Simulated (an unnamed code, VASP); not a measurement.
## AlAs in two plane-wave programs

One calculation is typed for both programs; each brings its own data sets. How far apart do they land? The cell is taken from a series of runs on this material, whose earlier steps may have relaxed, scaled, displaced or heated it; both programs get it as it stands.

Calculated with the unnamed code; plane waves, with VASP 6.6.1 beside it; PBE.

### Step 1. The starting structure

It takes space group F-43m (No. 216, cubic). The conventional cell has a = 5.728 Å, b = 5.728 Å, c = 5.728 Å, α = 90.00°, β = 90.00°, γ = 90.00°. Nearest to Al lie 4 As at 2.48 Å. As has 4 Al at 2.48 Å nearest. Farther neighbours are not listed.

### Step 2. The unnamed code: relaxation of cell and atoms, PBE

The unnamed code runs on its default PAW (the set named soft_2) files.

The relaxed volume is the usual yardstick between codes: in a stiff, nearly cubic crystal its relative difference is about their pressure difference at one cell divided by the bulk modulus.

input.yaml reads:

```yaml
crystal:
  lattice:
    - [0.0, 2.8638065819, 2.8638065819]
    - [2.8638065819, 0.0, 2.8638065819]
    - [2.8638065819, 2.8638065819, 0.0]
  atoms:
    - { symbol: Al, position: [0.0, 0.0, 0.0] }
    - { symbol: As, position: [0.25, 0.25, 0.25] }
kpoints:
  mp_grid: { grid: [8, 8, 8] }
hamiltonian:
  xc: pbe
scf:
  occupations: { method: fixed }
output:
  forces: true
  stress: true
  eigenvalues: true
relax:
  adjacent_minimum: "off"
  f_tol: 0.001
  max_steps: 60
  cell: { stress_tol: 0.01 }
```

Run with:

```console
$ dft run input.yaml --threads 4 --pin off --max-ram 16384MiB --backend cpu --events-out ev --progress --plain --runs-dir out
```

Numbers of over 12 decimals in the logs are rounded to 6 here.

Log:

```text
Engine: dft, x86_64-unknown-linux-gnu
Pseudopotentials: kind: paw
Pseudopotential: Al, paw, valence charge 3, recommended cutoff 420 eV (normal), Al.paw
Pseudopotential: As, paw, valence charge 15, recommended cutoff 420 eV (normal), As.paw
Functional definition: PBE
  parameter kappa = 0.804
  parameter beta = 0.066725
  exchange = pbe_x(kappa = kappa, mu = beta*pi^2/3)
  correlation = pbe_c(beta = beta)
Crystal: 2 atoms, lattice volume = 46.974 Å³
Basis set: ecut = 420 eV, 941 PW (Γ), exchange–correlation on 60×60×60 points (8 copies of the dense FFT grid, shifted against one another)
Bands: 13, of which v1, the nominal top of the filled ones, is band 9 counted from 1 (8 counted from 0)
Symmetry: 24 space group operations
Space group: F-43m (ITA 216), of the structure as read, at distance tolerance 3.6e-5 Å
k-points: 29 of 512 (time reversal used)
Non-local potential: Al, projectors of the file, l = 0: 2, l = 1: 2, l = 2: 1
Non-local potential: As, projectors of the file, l = 0: 2, l = 1: 2, l = 2: 3, l = 3: 1
PAW form: soft (Blöchl's): semilocal exchange-correlation on the pseudo side does not see the compensation charge
PAW one-centre angular grid: Al, 110 points (default); XC on 64 Gauss nodes
PAW one-centre angular grid: As, 590 points (default); XC on 64 Gauss nodes
Initial density: superposition of atomic densities (neutral atoms: chi_scale 0, normalization atom), corrected by the library's trained network
Initial wavefunctions: pseudopotential atomic-orbital guess
Functional: x = pbe(κ = 0.804, μ = 0.219515), c = pbe(β = 0.066725)
SCF iter   1: F=—  HF=-5394.615359 eV  |F-HF|=—  |Δ(HF+E_count)|=         —  Δρ=1.77e-3  dr2=2.79e-3  ethr=1.77e-3  ⟨swp⟩=4.8  Hψ=1948  notcnv=0  defer=50
preconditioner: auto → none  [insulator: Δε(μ)=1.477 eV  Ē_g=9.722 eV  n_scr=14 (ndim 8)  ℏωp=15.3 eV  f_vac=0.008  ε∞_Penn≈3.5]
SCF iter   2: F=—  HF=-5394.614385 eV  |F-HF|=—  |Δ(HF+E_count)|=   9.74e-4  Δρ=5.40e-4  dr2=1.39e-4  ethr=1.55e-5  ⟨swp⟩=2.1  Hψ=728  notcnv=0  defer=52
SCF iter   3: F=—  HF=-5394.614426 eV  |F-HF|=—  |Δ(HF+E_count)|=   4.09e-5  Δρ=2.17e-4  dr2=1.75e-5  ethr=7.75e-7  ⟨swp⟩=1.7  Hψ=443  notcnv=0  defer=29
SCF iter   4: F=—  HF=-5394.614443 eV  |F-HF|=—  |Δ(HF+E_count)|=   1.72e-5  Δρ=3.01e-5  dr2=2.28e-7  ethr=9.70e-8  ⟨swp⟩=2.0  Hψ=492  notcnv=0
iter 5 did not close the SCF: its close was put off for the readings that it lacked (scf_convergence_deferred on its scf_iter line)
SCF iter   5: F=-5394.614444 eV  HF=-5394.614444 eV  |F-HF|=2.92e-8  |Δ(HF+E_count)|=   3.15e-7  Δρ=3.96e-6  dr2=8.44e-9  ethr=1.27e-9  ⟨swp⟩=2.0  Hψ=638  notcnv=0  defer=1
SCF iter   6: F=-5394.614444 eV  HF=-5394.614444 eV  |F-HF|=8.88e-10  |Δ(HF+E_count)|=   1.10e-8  Δρ=1.23e-6  dr2=5.10e-10  ethr=4.69e-11  ⟨swp⟩=4.0  Hψ=1901  notcnv=0
SCF 1 converged in 6 iterations: F = -5394.614444 eV  dr2 = 5.10e-10
  greatest PAW one-centre occupation: 0.999 electrons in one spin orbital (limit 2), on the As atom at site 1 (counted from 0), in its partial waves of l = 2
relax step   1: F+E_penalty+E_count = -5394.61444365 eV  Δ(F+E_penalty+E_count) = +0.000e0 eV  max|allowed force component| = 9.830e-17 eV/Å  Δτ_max = 0.0000 Å  P = +0.029 GPa  Ω = 46.974 Å³  (6 SCF iters, dr2 threshold 1.00e-7 eV, accepted)
[...]
relax step   2: F+E_penalty+E_count = -5394.61444229 eV  Δ(F+E_penalty+E_count) = +1.359e-6 eV  max|allowed force component| = 3.556e-17 eV/Å  Δτ_max = 0.0000 Å  P = +0.003 GPa  Ω = 46.992 Å³  energy of the carried Pulay correction = -3.125e-6 eV  (3 SCF iters, dr2 threshold 2.05e-9 eV, accepted)
[...]
relax step   3: F+E_penalty+E_count = -5394.61445521 eV  Δ(F+E_penalty+E_count) = -1.292e-5 eV  max|allowed force component| = 3.412e-17 eV/Å  Δτ_max = 0.0000 Å  P = +0.003 GPa  Ω = 46.992 Å³  stress off target by 2.95e-3 GPa  SCF on the basis re-selected at this cell (its energy is not comparable with the rows above)  (6 SCF iters)
basis re-selected at this cell: Δ(F+E_penalty+E_count) = -1.292e-5 eV, ΔP = +0.000 GPa vs the last step (what re-selecting the basis moved, of the pressure what is left beyond the Pulay correction that the steps carried, after the strain that the cell walked since its last selection, with what the two solves' SCF thresholds leave and, on support functions, any second-order correction that the steps lacked; it is no m [...]
SCF converged after 6 iterations
Free energy (F): -5394.614455 eV
Harris-Foulkes:  -5394.614455 eV  (|F-HF|=0.00e0)
Internal energy: -5394.614455 eV  (E = F + TS)
E sigma→0 (E₀):  -5394.614455 eV
Fermi energy:    5.983970 eV
--- Per-component energies (eV) ---
  E_band       = -272.558298
  E_kinetic    = 125.784653
  E_local      = -2141.001373  (includes V_loc(G=0)·N_el)
  E_nonlocal   = -660.043267
  E_hartree    = 1141.494694
  E_xc         = -118.639953
  E_vxc        = -107.836560  (∫ρ·V_xc dr)
  E_paw        = -2303.044692  (= ΣΔE_a)
  E_vpaw       = 227.548853  (= ΣTr[D̂ρ^β])
  E_aug_tail   = 0.000007  (compensation charges beyond the density's cutoff)
  E_ewald      = -1439.164524
  E_smearing   = -0.000000  (= −TS)
  E_closure    = -0.000000  (closes the sum)
  Σ components = -5394.614455   (vs F -5394.614455, Δ=0.00e0)
--- Forces (eV/Å), atoms counted from 1 ---
  atom   1  Al     0.00000000     0.00000000    -0.00000000
  atom   2  As     0.00000000    -0.00000000     0.00000000
  max |Σ_I F_I| component: 6.13e-17 eV/Å
--- Stress (GPa, compression-positive) ---
        0.002955      -0.000000      -0.000000
       -0.000000       0.002955       0.000000
       -0.000000       0.000000       0.002955
  P = ⅓ Tr σ = 0.0030 GPa (0.030 kbar)
--- Band table (eV; the first three rows and the last of 29) ---
  k-point 0: bands = [... 5 lower, -5.6845, 5.9840, 5.9840, 5.9840, 7.7593, 10.2254, 10.2254, 10.2254]
  k-point 1: bands = [... 5 lower, -5.5388, 4.5616, 5.8294, 5.8294, 8.5636, 10.4976, 10.4976, 10.5768]
  k-point 2: bands = [... 5 lower, -5.1363, 2.6664, 5.5229, 5.5229, 8.4557, 10.8410, 10.8410, 12.2310]
  k-point 28: bands = [... 5 lower, -3.8067, 1.0010, 2.9482, 3.2868, 10.3003, 11.4482, 11.5679, 12.0097]
--- Relaxed structure (2 steps of the walk, 2 accepted, 1 SCFs on fresh bases) ---
  F+E_penalty+E_count = -5394.61445521 eV   max|allowed force component| = 3.412e-17 eV/Å   (the final SCF, on the basis selected at the relaxed cell)
  cell:  # Å, volume = 46.9923 Å³
    - [0, 2.864171, 2.864171]
    - [2.864171, 0, 2.864171]
    - [2.864171, 2.864171, 0]
  atoms:
    - { symbol: Al, position: [0, 0, 0] }
    - { symbol: As, position: [0.25, 0.25, 0.25] }
```

Run time: 1.2 s. Hardware: 4 threads of Intel Xeon Platinum 8559C (Emerald Rapids), shared host; peak memory 0.41 GiB.

### Step 3. VASP: relaxation of cell and atoms, PBE

The same cell, functional and mesh now go to VASP, with its own data sets.

Lines of VASP's logs that name or quote its potential files are left out.

INCAR reads:

```
SYSTEM = AlAs
PREC = Accurate
ENCUT = 500
EDIFF = 1E-07
NELM = 120
ISMEAR = 0
SIGMA = 0.01
LREAL = .FALSE.
ALGO = Normal
GGA = PE
NBANDS = 10
LORBIT = 11
LWAVE = .FALSE.
LCHARG = .FALSE.
ISIF = 3
IBRION = 2
NSW = 80
EDIFFG = -0.005
LASPH = .TRUE.
GGA_COMPAT = .FALSE.
NELMIN = 4
EFERMI = MIDGAP
```

POSCAR reads:

```
AlAs
1.0
    0.0000000000      2.8638070000      2.8638070000
    2.8638070000      0.0000000000      2.8638070000
    2.8638070000      2.8638070000      0.0000000000
Al As
1 1
Direct
    0.0000000000      0.0000000000      0.0000000000
    0.2499999127      0.2499999127      0.2499999127
```

KPOINTS reads:

```
Automatic mesh
0
Gamma
8 8 8
0 0 0
```

PAW data sets: Al and As (PBE family, release 64).

Run with:

```console
$ mpirun -np 1 vasp_std
```

Log:

```text
[banner, memory and clock lines left out]
running    1 mpi-ranks, on    1 nodes
 distrk:  each k-point on    1 cores,    1 groups
 distr:  one band on    1 cores,    1 groups

 POSCAR found type information on POSCAR AlAs
 POSCAR found :  2 types and       2 ions
 LDA part: xc-table for (Slater+PW92), standard interpolation
 POSCAR, INCAR and KPOINTS ok, starting setup
 FFT: planning ... GRIDC
 FFT: planning ... GRID_SOFT
 FFT: planning ... GRID
 WAVECAR not read
 entering main loop
       N       E                     dE             d eps       ncg     rms          rms(c)
DAV:   1     0.137200145105E+02    0.13720E+02   -0.27573E+03   580   0.563E+02
DAV:   2    -0.869398719882E+01   -0.22414E+02   -0.21477E+02   768   0.914E+01
DAV:   3    -0.959616418434E+01   -0.90218E+00   -0.90084E+00   732   0.187E+01
DAV:   4    -0.960276967452E+01   -0.66055E-02   -0.66050E-02   670   0.185E+00
DAV:   5    -0.960289190150E+01   -0.12223E-03   -0.12223E-03   704   0.247E-01    0.312E+00
DAV:   6    -0.941743241346E+01    0.18546E+00   -0.35800E-01   608   0.230E+00    0.181E+00
DAV:   7    -0.938710974800E+01    0.30323E-01   -0.16535E-01   692   0.171E+00    0.670E-01
DAV:   8    -0.938770446311E+01   -0.59472E-03   -0.11304E-02   618   0.531E-01    0.110E-01
DAV:   9    -0.938782911788E+01   -0.12465E-03   -0.41215E-04   708   0.125E-01    0.644E-02
DAV:  10    -0.938797429414E+01   -0.14518E-03   -0.21682E-04   652   0.843E-02    0.935E-03
DAV:  11    -0.938797582629E+01   -0.15322E-05   -0.24941E-05   698   0.209E-02    0.670E-03
DAV:  12    -0.938797580957E+01    0.16721E-07   -0.16038E-06   650   0.733E-03    0.280E-03
DAV:  13    -0.938797592893E+01   -0.11936E-06   -0.68037E-07   634   0.374E-03    0.144E-03
DAV:  14    -0.938797591772E+01    0.11210E-07   -0.29380E-08   342   0.960E-04
   1 F= -.93879759E+01 E0= -.93879759E+01  d E =-.938798E+01
 curvature:   0.00 expect dE= 0.000E+00 dE for cont linesearch  0.000E+00
 trial: gam= 0.00000 g(F)=  0.565E-41 g(S)=  0.205E-03 ort = 0.000E+00 (trialstep = 0.100E+01)
 search vector abs. value=  0.205E-03
 bond charge predicted
       N       E                     dE             d eps       ncg     rms          rms(c)
DAV:   1    -0.938821277382E+01   -0.23684E-03   -0.43650E-03   632   0.309E-01    0.633E-02
DAV:   2    -0.938807046188E+01    0.14231E-03   -0.28025E-04   610   0.802E-02    0.307E-02
DAV:   3    -0.938803427314E+01    0.36189E-04   -0.12689E-04   638   0.476E-02    0.114E-02
DAV:   4    -0.938803156489E+01    0.27083E-05   -0.59584E-06   608   0.124E-02    0.630E-03
DAV:   5    -0.938803084297E+01    0.72192E-06   -0.71303E-07   676   0.432E-03    0.361E-03
DAV:   6    -0.938803084105E+01    0.19217E-08   -0.37732E-08   334   0.123E-03
   2 F= -.93880308E+01 E0= -.93880308E+01  d E =-.549233E-04
 trial-energy change:   -0.000055  1 .order   -0.000058   -0.000205    0.000089
 step:   0.6834(harm=  0.6970)  dis= 0.00000  next Energy=    -9.388045 (dE=-0.691E-04)
 bond charge predicted
       N       E                     dE             d eps       ncg     rms          rms(c)
DAV:   1    -0.938806163387E+01   -0.30791E-04   -0.43399E-04   632   0.975E-02    0.201E-02
DAV:   2    -0.938804798528E+01    0.13649E-04   -0.27969E-05   616   0.253E-02    0.979E-03
DAV:   3    -0.938804522780E+01    0.27575E-05   -0.12706E-05   634   0.151E-02    0.365E-03
DAV:   4    -0.938804518531E+01    0.42496E-07   -0.59509E-07   606   0.393E-03
   3 F= -.93880452E+01 E0= -.93880452E+01  d E =-.692676E-04
 curvature:  -0.35 expect dE=-0.551E-09 dE for cont linesearch -0.551E-09
 trial: gam=-0.00277 g(F)=  0.293E-41 g(S)=  0.159E-08 ort = 0.570E-06 (trialstep = 0.937E+00)
 search vector abs. value=  0.100E-09
 reached required accuracy - stopping structural energy minimisation
```

From OUTCAR (step 3):

```text
ion  position               nearest neighbor table
   1  0.000  0.000  0.000-   2 2.48   2 2.48   2 2.48   2 2.48
   2  0.250  0.250  0.250-   1 2.48   1 2.48   1 2.48   1 2.48

  LATTYP: Found a face centered cubic cell.
 ALAT       =     5.7276140000

 Subroutine GETGRP returns: Found 24 space group operations
 (whereof 24 operations were pure point group operations)

The static configuration has the point symmetry T_d .

 Found     29 irreducible k-points:

   k-points           NKPTS =     29   k-points in BZ     NKDIM =     29   number of bands    NBANDS=     10

   dimension x,y,z NGX =    30 NGY =   30 NGZ =   30
   dimension x,y,z NGXF=    60 NGYF=   60 NGZF=   60

   ENCUT  =  500.0 eV  36.75 Ry    6.06 a.u.   7.38  7.38  7.38*2*pi/ulx,y,z

   NELECT =       8.0000    total number of electrons

 k-points in reciprocal lattice and weights: Automatic mesh
   0.00000000  0.00000000  0.00000000       0.002
   0.12500000  0.00000000  0.00000000       0.016
   0.25000000  0.00000000  0.00000000       0.016
   0.37500000  0.00000000  0.00000000       0.016
   0.50000000  0.00000000  0.00000000       0.008
   0.12500000  0.12500000  0.00000000       0.012
   0.25000000  0.12500000  0.00000000       0.047
   0.37500000  0.12500000  0.00000000       0.047
   0.50000000  0.12500000  0.00000000       0.047
[...]
-0.37500000  0.50000000  0.12500000       0.023
  -0.25000000  0.50000000  0.25000000       0.012

 average (electrostatic) potential at core
       1 -76.5558       2 -49.9005

 E-fermi :   4.3229

 k-point     1 :       0.0000    0.0000    0.0000
  band No.  band energies     occupation
      1      -8.0836      2.00000
      2       3.5737      2.00000
      3       3.5737      2.00000
      4       3.5737      2.00000
      5       5.3371      0.00000
      6       7.7963      0.00000
      7       7.7963      0.00000
      8       7.7963      0.00000
      9      12.2435      0.00000
    ...

 k-point     2 :       0.1250    0.0000    0.0000
  band No.  band energies     occupation
      1      -7.9381      2.00000
      2       2.1491      2.00000
      3       3.4185      2.00000
      4       3.4185      2.00000
      5       6.1404      0.00000
      6       8.0687      0.00000
      7       8.0687      0.00000
      8       8.1505      0.00000
      9      11.9303      0.00000
    ...

 k-point     3 :       0.2500    0.0000    0.0000
  band No.  band energies     occupation
      1      -7.5359      2.00000
      2       0.2536      2.00000
      3       3.1110      2.00000
      4       3.1110      2.00000
      5       6.0308      0.00000
      6       8.4138      0.00000
      7       8.4138      0.00000
      8       9.8063      0.00000
      9      11.8198      0.00000
    ...

  Total        0.0001480      0.0001480      0.0001480      0.0000000      0.0000000      0.0000000
  in kB        0.0050347      0.0050347      0.0050347      0.0000000      0.0000000      0.0000000
  external PRESSURE =       0.0050347 kB  Pullay stress =       0.0000000 kB

  energy-cutoff  :      500.00
  volume of cell :       47.10
      direct lattice vectors                 reciprocal lattice vectors
    -0.000000000  2.866321057  2.866321057    -0.174439635  0.174439635  0.174439635
     2.866321057  0.000000000  2.866321057     0.174439635 -0.174439635  0.174439635
     2.866321057  2.866321057  0.000000000     0.174439635  0.174439635 -0.174439635

 POSITION                                       TOTAL-FORCE (eV/Angst)
 -----------------------------------------------------------------------------------
      0.00000      0.00000      0.00000         0.000000      0.000000      0.000000
      1.43316      1.43316      1.43316        -0.000000     -0.000000     -0.000000
 -----------------------------------------------------------------------------------
    total drift:                                0.000110      0.000110      0.000110

  FREE ENERGIE OF THE ION-ELECTRON SYSTEM (eV)
  ---------------------------------------------------
  free  energy   TOTEN  =        -9.3880451853 eV

  energy  without entropy=       -9.3880451853  energy(sigma->0) =       -9.38804519

 reached required accuracy - stopping structural energy minimisation

 total charge
# of ion       s       p       d       tot
------------------------------------------
    1        0.404   0.355   0.000   0.759
    2        1.194   1.657   0.023   2.874
--------------------------------------------------
tot          1.598   2.012   0.023   3.633

[... 3 further parts left out ...]
```

CONTCAR:

```
AlAs
   1.00000000000000
    -0.0000000000000000    2.8663210570498636    2.8663210570498636
     2.8663210570498636    0.0000000000000000    2.8663210570498636
     2.8663210570498636    2.8663210570498636    0.0000000000000000
  Al              As
     1     1
Direct
     0.0000000000000000    0.0000000000000000    0.0000000000000000
     0.2499999126999981    0.2499999126999981    0.2499999126999981
```

### Step 4. Differences

Known differences besides the potentials themselves: fixed occupations in the unnamed code, narrow Gaussian smearing in VASP; the data sets hold 18 valence electrons in the unnamed code (on its default PAW (the set named soft_2) files) and 8 in VASP; the cutoff is 420 eV in the unnamed code and 500 eV in VASP; the unnamed code adds a Pulay correction to the stress that steers its cell, VASP none. Total energies have different zeros and are not compared.

Both answers:

```csv
quantity,unnamed code,VASP,difference
volume (Å³),46.99,47.10,-0.22 %
"edge a after relaxation, in the typed setting (Å)",4.051,4.054,-0.08 %
```

### Step 5. Summary of results

```json
{"difference in volume (relaxation of cell and atoms, PBE)": "-0.22 %"}
```

What this shows: The difference in volume is -0.22 % (relaxation of cell and atoms, PBE), within the 1.2 % picked in this series as the mark of a large difference, as far as the stopping tolerances let one tell. The data sets hold unlike numbers of valence electrons (18 in the unnamed code and 8 in VASP), so part of the differences may come from the potentials. How closely two codes agree says nothing of how well the functional describes the real material.

[Lines on the potential files, build, host, timing and source positions are cut from VASP's logs without a mark.]

[Logs are printed without paths, hosts, clocks, repeated set-up lines and the standing remarks that a program may print on its own settings, such as how far it seeks lower states.]

[Hosts, paths, dates, database ids (printed as entryN), source tags and the programs' standing remarks are cut or masked in the printed files.]

[VASP runs that did not converge can be left out without a line of their own.]
